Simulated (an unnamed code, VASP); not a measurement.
# Cr3PdN: VASP beside the unnamed code, part 3 of 3

One calculation is typed for both programs; each brings its own data sets. How far apart do they land? The cell is taken from a series of runs on this material, whose earlier steps may have relaxed, scaled, displaced or heated it; both programs get it as it stands.

VASP 6.6.1 and the unnamed code.

So far: unnamed code: relaxation of cell and atoms, PBEsol, pair 1; VASP: relaxation of cell and atoms, PBEsol, pair 1; Comparison; the unnamed code: relaxation of cell and atoms, PBEsol, pair 2; VASP: relaxation of cell and atoms, PBEsol, pair 2; Differences.

**8. VASP: relaxation of cell and atoms, PBEsol, pair 3**

Level of this step: PBEsol, no spin polarisation; plane waves and PAW (Cr_pv, Pd, N) (VASP).

The relaxed volume is the usual yardstick between codes: in a stiff, nearly cubic crystal its relative difference is about their pressure difference at one cell divided by the bulk modulus. This pair takes another cell of the material, with 10 atoms against 5 for the pair before.

INCAR reads:

```
SYSTEM = Cr3PdN
PREC = Accurate
ENCUT = 600
EDIFF = 1E-07
NELM = 120
ISMEAR = 1
SIGMA = 0.2
LREAL = .FALSE.
ALGO = Normal
GGA = PS
NBANDS = 63
LASPH = .TRUE.
LORBIT = 11
LWAVE = .FALSE.
LCHARG = .FALSE.
ISIF = 3
IBRION = 2
NSW = 80
EDIFFG = -0.005
GGA_COMPAT = .FALSE.
NELMIN = 4
KPAR = 2
```

POSCAR reads:

```
Cr3PdN
1.0
    5.3565030000      0.0000000000      0.0000000000
    0.0000000000      5.3565030000      0.0000000000
    0.0000000000      0.0000000000      3.7851180000
Cr Pd N
6 2 2
Direct
    0.2425443429      0.7574554705      0.5000000000
    0.7574554705      0.2425443429      0.5000000000
    0.9999999067      0.4999999067      0.0000000000
    0.4999999067      0.9999999067      0.0000000000
    0.7574554705      0.7574554705      0.5000000000
    0.2425443429      0.2425443429      0.5000000000
    0.4999999067      0.4999999067      0.0000000000
    0.9999999067      0.9999999067      0.0000000000
    0.9999999067      0.4999999067      0.5000000000
    0.4999999067      0.9999999067      0.5000000000
```

KPOINTS reads:

```
Automatic mesh
0
Gamma
8 8 10
0 0 0
```

PAW data sets: Cr_pv, Pd and N (PBE family, release 64).

Started as:

```sh
mpirun -np 2 vasp_std
```

Numbers of over 12 decimals in the logs are rounded to 6 here.

What it wrote:

```text
[banner, memory and clock lines left out]
running    2 mpi-ranks, on    1 nodes
[...]
[... a notice as in an earlier step ...]

 LDA part: xc-table for (Slater+PW92), standard interpolation
 POSCAR, INCAR and KPOINTS ok, starting setup
[...]
entering main loop
       N       E                     dE             d eps       ncg     rms          rms(c)
DAV:   1     0.146497881075E+04    0.14650E+04   -0.59245E+04 11484   0.213E+03
DAV:   2     0.438610599617E+02   -0.14211E+04   -0.13766E+04 11347   0.615E+02
DAV:   3    -0.105067048727E+03   -0.14893E+03   -0.14257E+03 15679   0.191E+02
DAV:   4    -0.112233333343E+03   -0.71663E+01   -0.69686E+01 14121   0.386E+01
[...]
DAV:  17    -0.932554779357E+02    0.11304E-06   -0.82161E-06 16157   0.127E-02    0.472E-03
DAV:  18    -0.932554775330E+02    0.40273E-06   -0.11940E-06 13279   0.671E-03    0.218E-03
DAV:  19    -0.932554775082E+02    0.24762E-07   -0.47622E-07 11496   0.302E-03
   1 F= -.93255478E+02 E0= -.93256050E+02  d E =-.932555E+02
[... from here on, the cycles between the ionic steps are left out ...]
   2 F= -.93255480E+02 E0= -.93256074E+02  d E =-.223302E-05
   3 F= -.93255486E+02 E0= -.93256070E+02  d E =-.844996E-05
   4 F= -.93255499E+02 E0= -.93256111E+02  d E =-.134945E-04
   5 F= -.93255527E+02 E0= -.93256222E+02  d E =-.405760E-04
[...]
reached required accuracy - stopping structural energy minimisation
```

OUTCAR, selected parts (step 8):

```text
  Total        0.0104764      0.0104764      0.0030894      0.0000000      0.0000000      0.0000000
  in kB        0.1545818      0.1545818      0.0455845      0.0000000      0.0000000      0.0000000
  external PRESSURE =       0.1182494 kB  Pullay stress =       0.0000000 kB

 POSITION                                       TOTAL-FORCE (eV/Angst)
 -----------------------------------------------------------------------------------
      1.29760      4.05861      1.89243        -0.001522      0.001522      0.000000
      4.05861      1.29760      1.89243         0.001522     -0.001522     -0.000000
      5.35621      2.67810      0.00000         0.000000      0.000000     -0.000000
      2.67810      5.35621      0.00000         0.000000      0.000000     -0.000000
      4.05861      4.05861      1.89243         0.001522      0.001522      0.000000
      1.29760      1.29760      1.89243        -0.001522     -0.001522     -0.000000
      2.67810      2.67810      0.00000         0.000000      0.000000     -0.000000
      5.35621      5.35621      0.00000         0.000000      0.000000     -0.000000
      5.35621      2.67810      1.89243         0.000000     -0.000000     -0.000000
      2.67810      5.35621      1.89243         0.000000     -0.000000     -0.000000
 -----------------------------------------------------------------------------------
    total drift:                                0.002501      0.002501     -0.000000

  FREE ENERGIE OF THE ION-ELECTRON SYSTEM (eV)
  ---------------------------------------------------
  free  energy   TOTEN  =       -93.2555265342 eV

  energy  without entropy=      -93.2576117143  energy(sigma->0) =      -93.25622159

[... 1 part as in an earlier step ...]

[... 3 further parts left out ...]
[key lines of the parts left out:]
E-fermi :  10.8643
```

This run has no spin polarisation, so a moment on Cr, if there is one, isn't seen. The run keeps the 16 symmetry operations of its start, so it cannot find a distortion of lower symmetry.

**9. The unnamed code: relaxation of cell and atoms, PBEsol, pair 3**

The same cell, functional, mesh and smearing now go to the unnamed code, which takes its cutoff from its data sets.

The cell is taken from a series of runs on this material, whose earlier steps may have relaxed, scaled, displaced or heated it; both programs get it as it stands.

input.yaml reads:

```yaml
crystal:
  lattice:
    - [5.356502598, 0.0, 0.0]
    - [0.0, 5.356502598, 0.0]
    - [0.0, 0.0, 3.78511819]
  atoms:
    - { symbol: Cr, position: [0.2425444705, 0.7574555295, 0.5] }
    - { symbol: Cr, position: [0.7574555295, 0.2425444705, 0.5] }
    - { symbol: Cr, position: [0.0, 0.5, 0.0] }
    - { symbol: Cr, position: [0.5, 0.0, 0.0] }
    - { symbol: Cr, position: [0.7574555295, 0.7574555295, 0.5] }
    - { symbol: Cr, position: [0.2425444705, 0.2425444705, 0.5] }
    - { symbol: Pd, position: [0.5, 0.5, 0.0] }
    - { symbol: Pd, position: [0.0, 0.0, 0.0] }
    - { symbol: "N", position: [0.0, 0.5, 0.5] }
    - { symbol: "N", position: [0.5, 0.0, 0.5] }
kpoints:
  mp_grid: { grid: [8, 8, 10] }
hamiltonian:
  xc: pbesol
  pseudopotentials: { kind: paw, paw: { folder: soft_1 }, xc_functional: pbe }
scf:
  occupations: { method: methfessel_paxton, width: 0.2 }
output:
  forces: true
  stress: true
  eigenvalues: true
relax:
  adjacent_minimum: "off"
  f_tol: 0.001
  max_steps: 60
  cell: { stress_tol: 0.01 }
```

Started as:

```sh
dft run input.yaml --threads 4 --pin off --max-ram 10240MiB --backend cpu --events-out ev --progress --plain --runs-dir out
```

What it wrote:

```text
[...]
Crystal: 10 atoms, lattice volume = 108.603 Å³
Basis set: ecut = 420 eV, 2101 PW (Γ), exchange–correlation on 72×72×54 points (8 copies of the dense FFT grid, shifted against one another)
Bands: 78, of which v1, the nominal top of the filled ones, is band 65 counted from 1 (64 counted from 0)
Symmetry: 16 space group operations
[...]
k-points: 90 of 640
[...]
- { symbol: Cr, position: [0.7574555295, 0.2425444705, 0.500000] }
    - { symbol: Cr, position: [0.0, 0.5, 0.0] }
    - { symbol: Cr, position: [0.5, 0.0, 0.0] }
    - { symbol: Cr, position: [0.7574555295, 0.7574555295, 0.500000] }
    - { symbol: Cr, position: [0.2425444705, 0.2425444705, 0.500000] }
    - { symbol: Pd, position: [0.5, 0.5, 0.0] }
    - { symbol: Pd, position: [0.0, 0.0, 0.0] }
    - { symbol: N, position: [0.0, 0.5, 0.500000] }
    - { symbol: N, position: [0.5, 0.0, 0.500000] }
[key lines of the parts left out:]
SCF converged after 8 iterations
Free energy (F): -34668.262634 eV
Fermi energy:    19.348896 eV
P = ⅓ Tr σ = 0.0008 GPa (0.008 kbar)
```

Elapsed: 35 s, on 4 threads of Arm Neoverse V1, shared host; peak memory 0.91 GiB.

**10. Comparison**

What differs besides the data sets and the points named for the pairs above, as far as they apply: the data sets hold 130 valence electrons in the unnamed code (on its PAW soft_1 files) and 102 in VASP. Total energies have different zeros and are not compared.

Both answers:

| quantity | unnamed code | VASP | difference |
| --- | --- | --- | --- |
| volume (Å³) | 108.60 | 108.58 | +0.02 % |
| edge a after relaxation, in the typed setting (Å) | 5.356 | 5.356 | +0.01 % |
| edge c after relaxation, in the typed setting (Å) | 3.785 | 3.785 | +0.01 % |

**11. Outcome**

| Quantity | Value |
| --- | --- |
| difference in volume (relaxation of cell and atoms, PBEsol, pair 1) | 0.0066 % |
| difference in volume (relaxation of cell and atoms, PBEsol, pair 2) | 0.030 % |
| difference in volume (relaxation of cell and atoms, PBEsol, pair 3) | 0.018 % |

The difference in volume is 0.030 % (relaxation of cell and atoms, PBEsol, pair 2), within the 1.2 % picked in this series as the mark of a large difference, as far as the stopping tolerances let one tell. The data sets hold unlike numbers of valence electrons (65 in the unnamed code and 51 in VASP and 130 in the unnamed code and 102 in VASP), so part of the differences may come from the potentials. 2 further pairs of this series are not shown here. How closely two codes agree says nothing of how well the functional describes the real material.

[Lines on the potential files, build, host, timing and source positions are cut from VASP's logs without a mark.]

[Logs are printed without paths, hosts, clocks, repeated set-up lines and the standing remarks that a program may print on its own settings, such as how far it seeks lower states.]

[Hosts, paths, dates, database ids (printed as entryN), source tags and the programs' standing remarks are cut or masked in the printed files.]

[VASP runs that did not converge can be left out without a line of their own.]
